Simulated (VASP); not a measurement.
# GaIr (P4/mmm) in VASP: further runs

Runs on GaIr. Level: r2SCAN. Tasks: single point.

Program: VASP 6.6.1. These are calculated values, not measurements. Logs are shortened: lines on timing, memory, paths and dates and some standing lists are left out, and cuts for length are marked.

## (1) The cell of the first run

Symmetry: P4/mmm, No. 123, tetragonal system. The conventional cell has a = 2.959 Å, b = 2.959 Å, c = 3.049 Å, α = 90.00°, β = 90.00°, γ = 90.00°. Within 3.4 Å of Ga (site symmetry 4/mmm) lie 8 Ir at 2.59 Å and 6 Ga at 2.96 to 3.05 Å. Within 3.4 Å of Ir (site symmetry 4/mmm) lie 8 Ga at 2.59 Å and 6 Ir at 2.96 to 3.05 Å.

## (2) Single point, r2SCAN (strain -0.015 along x and y, +0.015 along z)

POSCAR

```
GaIr
1.0
    2.9589400000      0.0000000000      0.0000000000
    0.0000000000      2.9589400000      0.0000000000
    0.0000000000      0.0000000000      3.0490600000
Ga Ir
1 1
Direct
    0.0000000000      0.0000000000      0.0000000000
    0.5000000000      0.5000000000      0.5000000000
```

INCAR.step1

```
ALGO = Normal
EDIFF = 1E-4
ENCUT = 520
GGA = PE
ISMEAR = 0
LASPH = T
LCHARG = F
LREAL = F
LWAVE = T
NBANDS = 18
NELM = 80
PREC = Accurate
SIGMA = 0.15
```

INCAR.step2

```
ALGO = Normal
EDIFF = 1E-6
ENCUT = 520
ISIF = 2
ISMEAR = 0
ISTART = 1
LASPH = T
LCHARG = F
LMIXTAU = T
LREAL = F
LWAVE = F
METAGGA = R2SCAN
NBANDS = 18
NELM = 80
PREC = Accurate
SIGMA = 0.15
```

KPOINTS

```
k-points
0
Gamma
  16 16 16
```

Potentials or basis: VASP PAW PBE potentials, release 64 (Ga_d, Ir).

The run is started by

```bash
> cat potpaw_PBE.64/Ga_d/POTCAR potpaw_PBE.64/Ir/POTCAR > POTCAR
> cp INCAR.step1 INCAR
> mpirun -np 1 vasp_std > vasp.out
> cp INCAR.step2 INCAR
> mpirun -np 1 vasp_std > vasp.out
```

OUTCAR:

```text
EDIFF = 1E-6
   ENCUT = 520
   ISIF = 2
   ISMEAR = 0
   ISTART = 1
   LASPH = T
   LREAL = F
   METAGGA = R2SCAN
   NELM = 80
   PREC = Accurate

 ion  position               nearest neighbor table
   1  0.000  0.000  0.000-   2 2.59   2 2.59   2 2.59   2 2.59   2 2.59   2 2.59   2 2.59   2 2.59

   2  0.500  0.500  0.500-   1 2.59   1 2.59   1 2.59   1 2.59   1 2.59   1 2.59   1 2.59   1 2.59

  LATTYP: Found a simple tetragonal cell.
 ALAT       =     2.9589400000
 C/A-ratio  =     1.0304568528

  Lattice vectors:

 A1 = (   2.9589400000,   0.0000000000,   0.0000000000)
 A2 = (   0.0000000000,   2.9589400000,   0.0000000000)
 A3 = (   0.0000000000,   0.0000000000,   3.0490600000)

Analysis of symmetry for initial positions (statically):
=====================================================================
 Subroutine PRICEL returns:
 Original cell was already a primitive cell.

 Routine SETGRP: Setting up the symmetry group for a
 simple tetragonal supercell.

 Subroutine GETGRP returns: Found 16 space group operations
 (whereof 16 operations were pure point group operations)
 out of a pool of 16 trial point group operations.

The static configuration has the point symmetry D_4h.

Analysis of symmetry for dynamics (positions and initial velocities):
=====================================================================
 Subroutine PRICEL returns:
 Original cell was already a primitive cell.

 Routine SETGRP: Setting up the symmetry group for a
 simple tetragonal supercell.

 Subroutine GETGRP returns: Found 16 space group operations
 (whereof 16 operations were pure point group operations)
 out of a pool of 16 trial point group operations.

The dynamic configuration has the point symmetry D_4h.

 Subroutine INISYM returns: Found 16 space group operations
 (whereof 16 operations are pure point group operations),
 and found     1 'primitive' translations

----------------------------------------------------------------------------------------

                                     Primitive cell

  volume of cell :      26.6955

  direct lattice vectors                    reciprocal lattice vectors
     2.958940000  0.000000000  0.000000000     0.337958864  0.000000000  0.000000000
     0.000000000  2.958940000  0.000000000     0.000000000  0.337958864  0.000000000
     0.000000000  0.000000000  3.049060000     0.000000000  0.000000000  0.327969932

  length of vectors
     2.958940000  2.958940000  3.049060000     0.337958864  0.337958864  0.327969932

  position of ions in fractional coordinates (direct lattice)
     0.000000000  0.000000000  0.000000000
     0.500000000  0.500000000  0.500000000

  ion indices of the primitive-cell ions
   primitive index   ion index
                 1           1
                 2           2

----------------------------------------------------------------------------------------

 KPOINTS: k-points

Automatic generation of k-mesh.
 Grid dimensions read from file:
 generate k-points for:   16   16   16

 Generating k-lattice:

  Cartesian coordinates                     Fractional coordinates (reciprocal lattice)
     0.021122429  0.000000000  0.000000000     0.062500000  0.000000000  0.000000000
     0.000000000  0.021122429  0.000000000     0.000000000  0.062500000  0.000000000
     0.000000000  0.000000000  0.020498121     0.000000000  0.000000000  0.062500000

  Length of vectors
     0.021122429  0.021122429  0.020498121

  Shift w.r.t. Gamma in fractional coordinates (k-lattice)
     0.000000000  0.000000000  0.000000000

 Subroutine IBZKPT returns following result:
 ===========================================

 Found    405 irreducible k-points:

 Following reciprocal coordinates:
            Coordinates               Weight
  0.000000  0.000000  0.000000      1.000000
  0.062500  0.000000  0.000000      4.000000
  0.125000  0.000000  0.000000      4.000000
  0.187500  0.000000  0.000000      4.000000
  0.250000  0.000000  0.000000      4.000000
  0.312500  0.000000  0.000000      4.000000
[... 16 lines left out ...]
  0.437500  0.125000  0.000000      8.000000
  0.500000  0.125000  0.000000      4.000000
 [... further k-points ...]
   k-points           NKPTS =    405   k-points in BZ     NKDIM =    405   number of bands    NBANDS=     18
   number of dos      NEDOS =    301   number of ions     NIONS =      2
   total plane-waves  NPLWV =  13824
   dimension x,y,z NGX =    24 NGY =   24 NGZ =   24
   dimension x,y,z NGXF=    48 NGYF=   48 NGZF=   48
   ions per type =               1   1
   NGX,Y,Z   is equivalent  to a cutoff of  13.48, 13.48, 13.09 a.u.
   NGXF,Y,Z  is equivalent  to a cutoff of  26.97, 26.97, 26.17 a.u.
 SYSTEM =  unknown system
   PREC   = accura    normal or accurate (medium, high low for compatibility)
   ISTART =      1    job   : 0-new  1-cont  2-samecut
   ICHARG =      0    charge: 1-file 2-atom 10-const
   ISPIN  =      1    spin polarized calculation?
[... 94 lines left out ...]
     17      25.1382      0.00000
     18      29.0603      0.00000

 k-point     4 :       0.1875    0.0000    0.0000
  band No.  band energies     occupation
      1      -5.9859      2.00000
      2      -5.9299      2.00000
      3      -5.7500      2.00000
      4      -5.7351      2.00000
      5      -5.7185      2.00000
      6      -2.7496      2.00000
[... 10 lines left out ...]
     17      27.0409      0.00000
     18      28.7334      0.00000

 k-point     5 :       0.2500    0.0000    0.0000
  band No.  band energies     occupation
      1      -5.9689      2.00000
      2      -5.8772      2.00000
      3      -5.7620      2.00000
      4      -5.7475      2.00000
      5      -5.7111      2.00000
      6      -2.1774      2.00000
[... 10 lines left out ...]
     17      27.7152      0.00000
     18      28.5504      0.00000

 k-point     6 :       0.3125    0.0000    0.0000
  band No.  band energies     occupation
      1      -5.9524      2.00000
      2      -5.8248      2.00000
      3      -5.7738      2.00000
      4      -5.7597      2.00000
      5      -5.7036      2.00000
      6      -1.4656      2.00000
[... 10 lines left out ...]
     17      26.3102      0.00000
     18      27.1082      0.00000

 k-point     7 :       0.3750    0.0000    0.0000
  band No.  band energies     occupation
      1      -5.9385      2.00000
      2      -5.7838      2.00000
      3      -5.7807      2.00000
      4      -5.7701      2.00000
      5      -5.6973      2.00000
      6      -0.6330      2.00000
[... 10 lines left out ...]
     17      24.8019      0.00000
     18      25.5760      0.00000

 k-point     8 :       0.4375    0.0000    0.0000
  band No.  band energies     occupation
      1      -5.9293      2.00000
      2      -5.7905      2.00000
      3      -5.7769      2.00000
      4      -5.7515      2.00000
      5      -5.6931      2.00000
      6       0.2893      2.00000
[... 10 lines left out ...]
     17      23.2965      0.00000
     18      24.0617      0.00000
[... 229 lines left out ...]
     17      26.5538      0.00000
     18      28.0378      0.00000

 k-point    20 :       0.2500    0.1250    0.0000
  band No.  band energies     occupation
      1      -5.9376      2.00000
      2      -5.8611      2.00000
      3      -5.7766      2.00000
      4      -5.7724      2.00000
      5      -5.7209      2.00000
      6      -1.8507      2.00000
[... 10 lines left out ...]
     17      26.2110      0.00000
     18      27.7685      0.00000

 k-point    21 :       0.3125    0.1250    0.0000
  band No.  band energies     occupation
      1      -5.9239      2.00000
      2      -5.8086      2.00000
      3      -5.7946      2.00000
      4      -5.7845      2.00000
      5      -5.7198      2.00000
      6      -1.1539      2.00000
[... 10 lines left out ...]
     17      24.5688      0.00000
     18      26.2772      0.00000

 k-point    22 :       0.3750    0.1250    0.0000
  band No.  band energies     occupation
      1      -5.9122      2.00000
      2      -5.8093      2.00000
      3      -5.7946      2.00000
      4      -5.7648      2.00000
      5      -5.7189      2.00000
      6      -0.3419      2.00000
[... 10 lines left out ...]
     17      24.7253      0.00000
     18      24.8235      0.00000

 k-point    23 :       0.4375    0.1250    0.0000
  band No.  band energies     occupation
      1      -5.9044      2.00000
      2      -5.8189      2.00000
      3      -5.8013      2.00000
      4      -5.7358      2.00000
      5      -5.7184      2.00000
      6       0.5620      2.00000
[... 10 lines left out ...]
     17      23.4599      0.00000
     18      25.0804      0.00000

 k-point    24 :       0.5000    0.1250    0.0000
  band No.  band energies     occupation
      1      -5.9016      2.00000
      2      -5.8223      2.00000
      3      -5.8036      2.00000
      4      -5.7257      2.00000
      5      -5.7182      2.00000
      6       1.4793      2.00000
[... 10 lines left out ...]
     17      22.5494      0.00000
     18      25.3088      0.00000

 [... further k-points ...]

------------------------ aborting loop because EDIFF is reached ----------------------------------------

  FORCE on cell =-STRESS in cart. coord.  units (eV):
  Direction    XX          YY          ZZ          XY          YZ          ZX
  --------------------------------------------------------------------------------------
  -------------------------------------------------------------------------------------
  Total        1.8609381      1.8609381      1.8387739      0.0000000      0.0000000      0.0000000
  in kB      111.6874133    111.6874133    110.3571903      0.0000000      0.0000000      0.0000000
  external PRESSURE =     111.2440056 kB  Pullay stress =       0.0000000 kB

 VOLUME and BASIS-vectors are now :
 -----------------------------------------------------------------------------
  energy-cutoff  :      520.00
  volume of cell :       26.70
      direct lattice vectors                 reciprocal lattice vectors
     2.958940000  0.000000000  0.000000000     0.337958864  0.000000000  0.000000000
     0.000000000  2.958940000  0.000000000     0.000000000  0.337958864  0.000000000
     0.000000000  0.000000000  3.049060000     0.000000000  0.000000000  0.327969932

 POSITION                                       TOTAL-FORCE (eV/Angst)
 -----------------------------------------------------------------------------------
      0.00000      0.00000      0.00000         0.000000      0.000000      0.000000
      1.47947      1.47947      1.52453         0.000000      0.000000      0.000000
 -----------------------------------------------------------------------------------
    total drift:                                0.000000      0.000000     -0.000000

  FREE ENERGIE OF THE ION-ELECTRON SYSTEM (eV)
  ---------------------------------------------------
  free  energy   TOTEN  =       -64.6744303631 eV

  energy  without entropy=      -64.6665224329  energy(sigma->0) =      -64.67047640
```

It took 9.9 min on 1 thread of Intel Xeon 8259CL, shared host; peak memory 0.32 GiB.

Results:

```
Free energy            : -64.6744 eV
Pressure               : 11.1 GPa
Band gap on the k mesh : zero (bands 11 and 12 overlap by 0.90 eV)
```

Stress tensor (GPa, compression positive):
```
11.17  0.00  0.00
 0.00 11.17  0.00
 0.00  0.00 11.04
```

Caveat: the cell differs from its parent crystal (strain -0.015 along x and y, +0.015 along z); the cell stands under pressure; the PAW data sets were made with another functional, which shifts forces and pressure a little; spin-orbit coupling is left out, which moves the levels of the heavy elements.

## (3) Single point, r2SCAN (strain -0.015 along x and y, +0.030 along z)

POSCAR: that of step 2 with these lines changed.

```diff
@@ -4,3 +4,3 @@
     0.0000000000      2.9589400000      0.0000000000
-    0.0000000000      0.0000000000      3.0490600000
+    0.0000000000      0.0000000000      3.0941200000
 Ga Ir
```

INCAR.step1

```
PREC     = Accurate       # precision mode
ENCUT    = 520            # plane-wave cutoff, eV
ISMEAR   = 0              # smearing method
SIGMA    = 0.15           # smearing width, eV
LREAL    = False          # projectors in reciprocal space
LASPH    = True           # aspherical terms in the spheres
NELM     = 100            # most SCF steps
NBANDS   = 18             # bands
GGA      = PE             # functional
ALGO     = Normal         # electronic algorithm
EDIFF    = 1E-4           # SCF threshold, eV
LWAVE    = True           # write WAVECAR
LCHARG   = False          # write CHGCAR
```

INCAR.step2

```
PREC     = Accurate       # precision mode
ENCUT    = 520            # plane-wave cutoff, eV
EDIFF    = 1E-6           # SCF threshold, eV
ISMEAR   = 0              # smearing method
SIGMA    = 0.15           # smearing width, eV
LREAL    = False          # projectors in reciprocal space
LASPH    = True           # aspherical terms in the spheres
NELM     = 100            # most SCF steps
ALGO     = Normal         # electronic algorithm
ISIF     = 2              # what is computed and relaxed
LWAVE    = False          # write WAVECAR
LCHARG   = True           # write CHGCAR
METAGGA  = R2SCAN         # meta-GGA
LMIXTAU  = True         
LELF     = True           # ELF
LVHAR    = True         
NBANDS   = 18             # bands
ISTART   = 1
```

KPOINTS

```
regular mesh
0
Gamma
  16 16 16
```

Potentials or basis: VASP PAW PBE potentials, release 64 (Ga_d, Ir).

The run is started by

```bash
> cat potpaw_PBE.64/Ga_d/POTCAR potpaw_PBE.64/Ir/POTCAR > POTCAR
> cp INCAR.step1 INCAR
> mpirun -np 1 vasp_std > vasp.out
> cp INCAR.step2 INCAR
> mpirun -np 1 vasp_std > vasp.out
```

Run time: 9.5 min. Hardware: 1 thread of Intel Xeon 8259CL, shared host; peak memory 0.32 GiB.

Results (log left out):

* Free energy: -64.6958 eV
* Pressure: 6.9 GPa
* Band gap on the k mesh: zero (bands 11 and 12 overlap by 0.97 eV)

Stress tensor (GPa, compression positive):
```
7.22 0.00 0.00
0.00 7.22 0.00
0.00 0.00 6.41
```

Levels at points of the mesh, in eV from the Fermi level:
```
           k point  band 9  band 10  band 11  band 12  band 13  band 14
(0.00, 0.00, 0.00)   -1.57    -1.57    -1.33     3.24     4.69     4.69
(0.50, 0.00, 0.00)   -4.21    -3.64    -1.50     0.77     8.99    11.23
(0.50, 0.50, 0.00)   -3.43    -3.01    -3.01     0.22     3.73     4.02
(0.00, 0.00, 0.50)   -3.59    -3.59    -1.30    -0.14     9.32    11.91
(0.50, 0.00, 0.50)   -3.53    -2.73    -2.54    -0.17     3.06     3.94
(0.50, 0.50, 0.50)   -1.28    -0.11     0.30     3.64     3.71     3.71
```

Caveat: the cell differs from its parent crystal (strain -0.015 along x and y, +0.030 along z); the cell stands under pressure; the PAW data sets were made with another functional, which shifts forces and pressure a little; spin-orbit coupling is left out, which moves the levels of the heavy elements.

## (4) Single point, r2SCAN (strain +0.030 along x and y, -0.015 along z)

POSCAR

```
GaIr
1.0
    3.0941200000      0.0000000000      0.0000000000
    0.0000000000      3.0941200000      0.0000000000
    0.0000000000      0.0000000000      2.9589400000
Ga Ir
1 1
Direct
    0.0000000000      0.0000000000      0.0000000000
    0.5000000000      0.5000000000      0.5000000000
```

INCAR.step1

```
SYSTEM = GaIr
PREC = Accurate
ENCUT = 520
ISMEAR = 0
SIGMA = 0.15
LREAL = .FALSE.
LASPH = .TRUE.
NELM = 100
NBANDS = 18
GGA = PE
ALGO = Normal
EDIFF = 1E-4
LWAVE = .TRUE.
LCHARG = .FALSE.
```

INCAR.step2

```
SYSTEM = GaIr
PREC = Accurate
ENCUT = 520
EDIFF = 1E-6
ISMEAR = 0
SIGMA = 0.15
LREAL = .FALSE.
LASPH = .TRUE.
NELM = 100
ALGO = Normal
ISIF = 2
LWAVE = .FALSE.
LCHARG = .TRUE.
METAGGA = R2SCAN
LMIXTAU = .TRUE.
LELF = .TRUE.
LVHAR = .TRUE.
NBANDS = 18
ISTART = 1
```

KPOINTS

```
Automatic mesh
0
G
  16 16 16
  0 0 0
```

The run is started by

```bash
> cat potpaw_PBE.64/Ga_d/POTCAR potpaw_PBE.64/Ir/POTCAR > POTCAR
> cp INCAR.step1 INCAR
> mpirun -np 1 vasp_std > vasp.out
> cp INCAR.step2 INCAR
> mpirun -np 1 vasp_std > vasp.out
```

It took 2.5 min on 1 thread of Intel Xeon 6975P-C (Granite Rapids), shared host; peak memory 0.33 GiB.

The run converged. Its results:

| Item | Value |
| --- | --- |
| Free energy | -64.6891 eV |
| Pressure | -4.1 GPa |
| Band gap on the k mesh | zero (bands 11 and 12 overlap by 0.95 eV) |

Stress tensor (GPa, compression positive):
```
-6.28  0.00  0.00
 0.00 -6.28  0.00
 0.00  0.00  0.34
```

Levels at points of the mesh, in eV from the Fermi level:
| k point | band 9 | band 10 | band 11 | band 12 | band 13 | band 14 |
| --- | --- | --- | --- | --- | --- | --- |
| (0.00, 0.00, 0.00) | -1.69 | -1.40 | -1.40 | 3.59 | 3.59 | 5.04 |
| (0.50, 0.00, 0.00) | -3.84 | -3.26 | -1.36 | 0.04 | 9.03 | 10.93 |
| (0.50, 0.50, 0.00) | -3.61 | -2.43 | -2.43 | -0.33 | 2.45 | 3.48 |
| (0.00, 0.00, 0.50) | -3.86 | -3.86 | -1.59 | 0.93 | 9.03 | 11.17 |
| (0.50, 0.00, 0.50) | -3.21 | -2.90 | -2.72 | -0.04 | 3.24 | 3.57 |
| (0.50, 0.50, 0.50) | -1.44 | -0.19 | 0.17 | 3.52 | 3.52 | 3.62 |

Caveat: the cell differs from its parent crystal (strain +0.030 along x and y, -0.015 along z); the stress differs along the axes, from -6 to 0 GPa; the PAW data sets were made with another functional, which shifts forces and pressure a little; spin-orbit coupling is left out, which moves the levels of the heavy elements.

## (5) Summary

```tsv
cell	gap on the mesh (eV)	pressure (GPa)
a = 2.959, b = 2.959, c = 3.049 Å, 2 atoms	none	11.1
a = 2.959, b = 2.959, c = 3.094 Å, 2 atoms	none	6.9
a = 3.094, b = 3.094, c = 2.959 Å, 2 atoms	none	-4.1
```

Alike in all rows: task single point; level r2SCAN; potentials or basis VASP PAW PBE potentials, release 64 (Ga_d, Ir); no spin polarisation; k mesh 16 × 16 × 16; cutoff (eV) 520; smearing gaussian 0.15 eV.

Caveats: the PAW data sets were made with another functional, which shifts forces and pressure a little; spin-orbit coupling is left out, which moves the levels of the heavy elements; the cell stands under pressure (at least some runs); the stress differs along the axes, from -6 to 0 GPa (at least some runs).

Total energies depend on the potentials used, so only differences within one code and one set of settings carry meaning.
